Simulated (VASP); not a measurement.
# IrRh3 (Pm-3m) in VASP: further runs

Aim: see how the results for IrRh3 move with the level of theory and the settings. Levels: BLYP, PBEsol, r2SCAN. Tasks: single point.

All numbers are computed with VASP 6.6.1; they aren't measurements. Logs are shortened: lines on timing, memory, paths and dates and some standing lists are left out, and cuts for length are marked.

## Step 1: The crystal as given

The structure is cubic, space group Pm-3m (No. 221). Conventional cell: a = 3.817 Å, b = 3.817 Å, c = 3.817 Å, α = 90.00°, β = 90.00°, γ = 90.00°. Ir (site symmetry m-3m) has 12 Rh at 2.70 Å as nearest neighbours. Rh (site symmetry 4/mmm) is surrounded by 4 Ir at 2.70 Å and 8 Rh at 2.70 Å.

The cell comes from a database or a generator and needn't be the stable form of this composition.

## Step 2: Single point, BLYP

INCAR

```
PREC = Accurate ; ENCUT = 520
EDIFF = 1E-6 ; ISMEAR = 1
SIGMA = 0.1 ; LREAL = F
LASPH = T ; NELM = 60
ALGO = Normal ; ISIF = 2
LWAVE = F ; LCHARG = T
GGA = B5 ; ALDAX = 1.0
AGGAX = 1.0 ; AGGAC = 1.0
ALDAC = 0.0 ; LELF = T
LVHAR = T ; NBANDS = 35
```

KPOINTS

```
regular mesh
0
Gamma
  6 6 6
```

POSCAR

```
IrRh3
1.0
    3.8170602900      0.0000000000      0.0000000000
    0.0000000000      3.8170602900      0.0000000000
    0.0000000000      0.0000000000      3.8170602900
Ir Rh
1 3
Direct
    0.0000000000      0.0000000000      0.0000000000
    0.0000000000      0.5000000000      0.5000000000
    0.5000000000      0.0000000000      0.5000000000
    0.5000000000      0.5000000000      0.0000000000
```

Potentials or basis: VASP PAW PBE potentials, release 64 (Ir, Rh_pv).

Command:

```
cat potpaw_PBE.64/Ir/POTCAR potpaw_PBE.64/Rh_pv/POTCAR > POTCAR
mpirun -np 1 vasp_std > vasp.out
```

OUTCAR:

```text
PREC = Accurate
   ENCUT = 520
   EDIFF = 1E-6
   ISMEAR = 1
   LREAL = F
   LASPH = T
   NELM = 60
   ISIF = 2
   GGA = B5

 ion  position               nearest neighbor table
   1  0.000  0.000  0.000-   2 2.70   3 2.70   4 2.70   2 2.70   3 2.70   2 2.70   4 2.70   2 2.70
                             3 2.70   4 2.70   3 2.70   4 2.70
   2  0.000  0.500  0.500-   1 2.70   3 2.70   4 2.70   1 2.70   4 2.70   1 2.70   3 2.70   1 2.70
                             3 2.70   4 2.70   4 2.70   3 2.70
   3  0.500  0.000  0.500-   1 2.70   2 2.70   4 2.70   1 2.70   4 2.70   2 2.70   4 2.70   4 2.70
                             1 2.70   2 2.70   1 2.70   2 2.70
   4  0.500  0.500  0.000-   1 2.70   2 2.70   3 2.70   2 2.70   3 2.70   1 2.70   3 2.70   3 2.70
                             1 2.70   2 2.70   2 2.70   1 2.70

  LATTYP: Found a simple cubic cell.
 ALAT       =     3.8170602900

  Lattice vectors:

 A1 = (   3.8170602900,   0.0000000000,   0.0000000000)
 A2 = (   0.0000000000,   3.8170602900,   0.0000000000)
 A3 = (   0.0000000000,   0.0000000000,   3.8170602900)

Analysis of symmetry for initial positions (statically):
=====================================================================
 Subroutine PRICEL returns:
 Original cell was already a primitive cell.

 Routine SETGRP: Setting up the symmetry group for a
 simple cubic supercell.

 Subroutine GETGRP returns: Found 48 space group operations
 (whereof 48 operations were pure point group operations)
 out of a pool of 48 trial point group operations.

The static configuration has the point symmetry O_h .

Analysis of symmetry for dynamics (positions and initial velocities):
=====================================================================
 Subroutine PRICEL returns:
 Original cell was already a primitive cell.

 Routine SETGRP: Setting up the symmetry group for a
 simple cubic supercell.

 Subroutine GETGRP returns: Found 48 space group operations
 (whereof 48 operations were pure point group operations)
 out of a pool of 48 trial point group operations.

The dynamic configuration has the point symmetry O_h .

 Subroutine INISYM returns: Found 48 space group operations
 (whereof 48 operations are pure point group operations),
 and found     1 'primitive' translations

----------------------------------------------------------------------------------------

                                     Primitive cell

  volume of cell :      55.6144

  direct lattice vectors                    reciprocal lattice vectors
     3.817060290  0.000000000  0.000000000     0.261981715  0.000000000  0.000000000
     0.000000000  3.817060290  0.000000000     0.000000000  0.261981715  0.000000000
     0.000000000  0.000000000  3.817060290     0.000000000  0.000000000  0.261981715

  length of vectors
     3.817060290  3.817060290  3.817060290     0.261981715  0.261981715  0.261981715

  position of ions in fractional coordinates (direct lattice)
     0.000000000  0.000000000  0.000000000
     0.000000000  0.500000000  0.500000000
     0.500000000  0.000000000  0.500000000
     0.500000000  0.500000000  0.000000000

  ion indices of the primitive-cell ions
   primitive index   ion index
                 1           1
                 2           2
                 3           3
                 4           4

----------------------------------------------------------------------------------------

 KPOINTS: regular mesh

Automatic generation of k-mesh.
 Grid dimensions read from file:
 generate k-points for:    6    6    6

 Generating k-lattice:

  Cartesian coordinates                     Fractional coordinates (reciprocal lattice)
     0.043663619  0.000000000  0.000000000     0.166666667  0.000000000  0.000000000
     0.000000000  0.043663619  0.000000000     0.000000000  0.166666667  0.000000000
     0.000000000  0.000000000  0.043663619     0.000000000  0.000000000  0.166666667

  Length of vectors
     0.043663619  0.043663619  0.043663619

  Shift w.r.t. Gamma in fractional coordinates (k-lattice)
     0.000000000  0.000000000  0.000000000

 Subroutine IBZKPT returns following result:
 ===========================================

 Found     20 irreducible k-points:

 Following reciprocal coordinates:
            Coordinates               Weight
  0.000000  0.000000  0.000000      1.000000
  0.166667  0.000000  0.000000      6.000000
  0.333333  0.000000  0.000000      6.000000
  0.500000  0.000000  0.000000      3.000000
  0.166667  0.166667  0.000000     12.000000
  0.333333  0.166667  0.000000     24.000000
[... 12 lines left out ...]
  0.500000  0.500000  0.333333      6.000000
  0.500000  0.500000  0.500000      1.000000
   k-points           NKPTS =     20   k-points in BZ     NKDIM =     20   number of bands    NBANDS=     35
   number of dos      NEDOS =    301   number of ions     NIONS =      4
   total plane-waves  NPLWV =  21952
   dimension x,y,z NGX =    28 NGY =   28 NGZ =   28
   dimension x,y,z NGXF=    56 NGYF=   56 NGZF=   56
   ions per type =               1   3
   NGX,Y,Z   is equivalent  to a cutoff of  12.19, 12.19, 12.19 a.u.
   NGXF,Y,Z  is equivalent  to a cutoff of  24.39, 24.39, 24.39 a.u.
 SYSTEM =  unknown system
   PREC   = accura    normal or accurate (medium, high low for compatibility)
   ISTART =      0    job   : 0-new  1-cont  2-samecut
   ICHARG =      2    charge: 1-file 2-atom 10-const
   ISPIN  =      1    spin polarized calculation?
   LNONCOLLINEAR =      F non collinear calculations
   LSORBIT =      F    spin-orbit coupling
   LASPH  =      T    aspherical Exc in radial PAW
   ENCUT  =  520.0 eV  38.22 Ry    6.18 a.u.   7.10  7.10  7.10*2*pi/ulx,y,z
   NELM   =     60;   NELMIN=  2; NELMDL= -5     # of ELM steps
   EDIFF  = 0.1E-05   stopping-criterion for ELM
   LREAL  =      F    real-space projection
   EDIFFG = 0.1E-04   stopping-criterion for IOM
   NSW    =      0    number of steps for IOM
   IBRION =     -1    ionic relax: 0-MD 1-quasi-New 2-CG
   NFREE  =      0    steps in history (QN), initial steepest desc. (CG)
   ISIF   =      2    stress and relaxation
   ISYM   =      2    0-nonsym 1-usesym 2-fastsym
   POTIM  = 0.5000    time-step for ionic-motion
   TEBEG  =    0.0;   TEEND  =   0.0 temperature during run
   PSTRESS=    0.0 pullay stress
   NELECT =      54.0000    total number of electrons
   NUPDOWN=      -1.0000    fix difference up-down
   EMIN   =  10.00;   EMAX   =-10.00  energy-range for DOS
   EFERMI =   0.00;   METHOD = LEGACY
   ISMEAR =     1;   SIGMA  =   0.10  broadening in eV -4-tet -1-fermi 0-gaus
   EFERMI_NEDOS =   21; number of points for ismear=-14 and -15
   IALGO  =     38    algorithm
   IMIX   =      4    mixing-type and parameters
     AMIX     =   0.40;   BMIX     =  1.00
     AMIX_MAG =   1.60;   BMIX_MAG =  1.00
  volume/ion in A,a.u.               =      13.90        93.83
  Fermi-wavevector in a.u.,A,eV,Ry     =   1.621102  3.063439 35.755735  2.627972
  Thomas-Fermi vector in A             =   2.714933
   LORBIT       =      0    0 simple, 1 ext, 2 COOP (PROOUT), +10 PAW based schemes
   GGA     = B5    functional components
   LHFCALC =     F    Hartree Fock is set to
   AEXX    =    0.0000 exact exchange contribution
   IVDW    =     0    specifies the selected vdW correction
   LEPSILON=     F    determine dielectric tensor
   LRPA    =     F    only Hartree local field effects (RPA)
 non-spin polarized calculation
 Methfessel and Paxton  Order N= 1 SIGMA  =   0.10
  energy-cutoff  :      520.00
  volume of cell :       55.61
 maximum number of plane-waves:      1518
   NGX = 15   NGY = 15   NGZ = 15

 number of electron      54.0000042 magnetization

 Free energy of the ion-electron system (eV)
  ---------------------------------------------------
  ext. energy  EPLUGINS =         0.00000000
  ---------------------------------------------------
  free energy    TOTEN  =       -25.76041354 eV

  energy without entropy =      -25.75767297  energy(sigma->0) =      -25.75950002

 E-fermi :  11.9700     XC(G=0): -13.3332

 val. band max:       11.9556758430   @ k =   0.5000   0.1667   0.1667
 cond. band min:      11.9821166234   @ k =   0.5000   0.3333   0.1667
 fundamental gap:      0.0264407804
 Fermi energy:        11.9700001779

 k-point     1 :       0.0000    0.0000    0.0000
  band No.  band energies     occupation
      1     -34.9191      2.00000
      2     -34.9191      2.00000
      3     -34.9191      2.00000
      4     -34.6410      2.00000
      5     -34.6410      2.00000
      6     -34.6410      2.00000
[... 27 lines left out ...]
     34      22.7061      0.00000
     35      24.6692      0.00000

 k-point     2 :       0.1667    0.0000    0.0000
  band No.  band energies     occupation
      1     -34.9016      2.00000
      2     -34.9016      2.00000
      3     -34.8906      2.00000
      4     -34.6468      2.00000
      5     -34.6468      2.00000
      6     -34.6429      2.00000
[... 27 lines left out ...]
     34      22.7556      0.00000
     35      23.8447      0.00000

 k-point     3 :       0.3333    0.0000    0.0000
  band No.  band energies     occupation
      1     -34.8599      2.00000
      2     -34.8599      2.00000
      3     -34.8118      2.00000
      4     -34.6642      2.00000
      5     -34.6642      2.00000
      6     -34.6467      2.00000
[... 27 lines left out ...]
     34      22.2954      0.00000
     35      23.1040      0.00000
[... 571 lines left out ...]
 k-point    19 :       0.5000    0.5000    0.3333
  band No.  band energies     occupation
      1     -35.0225      2.00000
      2     -34.8882      2.00000
      3     -34.8593      2.00000
      4     -34.8593      2.00000
      5     -34.5048      2.00000
      6     -34.5048      2.00000
[... 27 lines left out ...]
     34      19.5034      0.00000
     35      21.4561      0.00000

 k-point    20 :       0.5000    0.5000    0.5000
  band No.  band energies     occupation
      1     -35.0582      2.00000
      2     -34.8864      2.00000
      3     -34.8864      2.00000
      4     -34.8864      2.00000
      5     -34.4771      2.00000
      6     -34.4771      2.00000
[... 27 lines left out ...]
     34      18.6259      0.00000
     35      20.9156      0.00000

------------------------ aborting loop because EDIFF is reached ----------------------------------------

  FORCE on cell =-STRESS in cart. coord.  units (eV):
  Direction    XX          YY          ZZ          XY          YZ          ZX
  --------------------------------------------------------------------------------------
  -------------------------------------------------------------------------------------
  Total        7.1318214      7.1318214      7.1318214     -0.0000000      0.0000000      0.0000000
  in kB      205.4584374    205.4584374    205.4584374     -0.0000000      0.0000000      0.0000000
  external PRESSURE =     205.4584374 kB  Pullay stress =       0.0000000 kB

 VOLUME and BASIS-vectors are now :
 -----------------------------------------------------------------------------
  energy-cutoff  :      520.00
  volume of cell :       55.61
      direct lattice vectors                 reciprocal lattice vectors
     3.817060290  0.000000000  0.000000000     0.261981715  0.000000000  0.000000000
     0.000000000  3.817060290  0.000000000     0.000000000  0.261981715  0.000000000
     0.000000000  0.000000000  3.817060290     0.000000000  0.000000000  0.261981715

 POSITION                                       TOTAL-FORCE (eV/Angst)
 -----------------------------------------------------------------------------------
      0.00000      0.00000      0.00000         0.000000      0.000000      0.000000
      0.00000      1.90853      1.90853         0.000000      0.000000      0.000000
      1.90853      0.00000      1.90853         0.000000      0.000000      0.000000
      1.90853      1.90853      0.00000         0.000000      0.000000      0.000000
 -----------------------------------------------------------------------------------
    total drift:                                0.000000      0.000000      0.000000

  FREE ENERGIE OF THE ION-ELECTRON SYSTEM (eV)
  ---------------------------------------------------
  free  energy   TOTEN  =       -25.7604135413 eV

  energy  without entropy=      -25.7576729739  energy(sigma->0) =      -25.75950002
```

It took 54 s on 1 thread of Intel Xeon Platinum 8259CL at 2.50GHz (Skylake/Cascade Lake), shared host; peak memory 0.17 GiB.

What came out:

```
Free energy            : -25.7604 eV
Pressure               : 20.5 GPa
Band gap on the k mesh : none (metal or under the smearing width)
```

Caveat: so large a pressure means that the cell lies far from this level's equilibrium, or that cutoff or potentials fall short; the potentials were made for another functional, which shifts forces and pressure. The run has no spin-orbit coupling, so splittings on Ir are missing.

## Step 3: Single point, PBEsol

INCAR

```
SYSTEM = IrRh3
PREC = Accurate ; ENCUT = 520
EDIFF = 1E-7 ; ISMEAR = 1
SIGMA = 0.1 ; LREAL = .FALSE.
LASPH = .TRUE. ; NELM = 100
ALGO = Normal ; ISIF = 2
LWAVE = .FALSE. ; LCHARG = .FALSE.
GGA = PS ; NBANDS = 35
```

KPOINTS

```
regular mesh
0
G
  6 6 6
  0 0 0
```

POSCAR is that of step 2.

Potentials or basis: VASP PAW PBE potentials, release 64 (Ir, Rh_pv).

Command:

```
cat potpaw_PBE.64/Ir/POTCAR potpaw_PBE.64/Rh_pv/POTCAR > POTCAR
mpirun -np 1 vasp_std > vasp.out
```

Run time: 39 s. Hardware: 1 thread of Intel Xeon Platinum 8259CL at 2.50GHz (Skylake/Cascade Lake), shared host; peak memory 0.17 GiB.

Results (log left out):

```
Free energy            : -34.3092 eV
Pressure               : -6.2 GPa
Band gap on the k mesh : none (metal or under the smearing width)
```

Levels at points of the mesh, in eV from the Fermi level:
| k point | band 25 | band 26 | band 27 | band 28 | band 29 | band 30 |
| --- | --- | --- | --- | --- | --- | --- |
| (0.00, 0.00, 0.00) | 0.81 | 0.81 | 0.81 | 1.36 | 1.36 | 1.36 |
| (0.50, 0.00, 0.00) | -1.48 | -1.40 | -1.27 | -0.43 | -0.12 | 0.82 |
| (0.50, 0.50, 0.00) | -1.92 | -1.33 | -1.25 | -1.06 | -1.06 | 2.67 |
| (0.50, 0.50, 0.50) | 0.40 | 0.40 | 0.40 | 0.49 | 0.76 | 0.76 |

Caveat: the PAW data sets were made with another functional, which shifts forces and pressure a little. The run has no spin-orbit coupling, so splittings on Ir are missing.

(Part 1 of 2 ends here.)
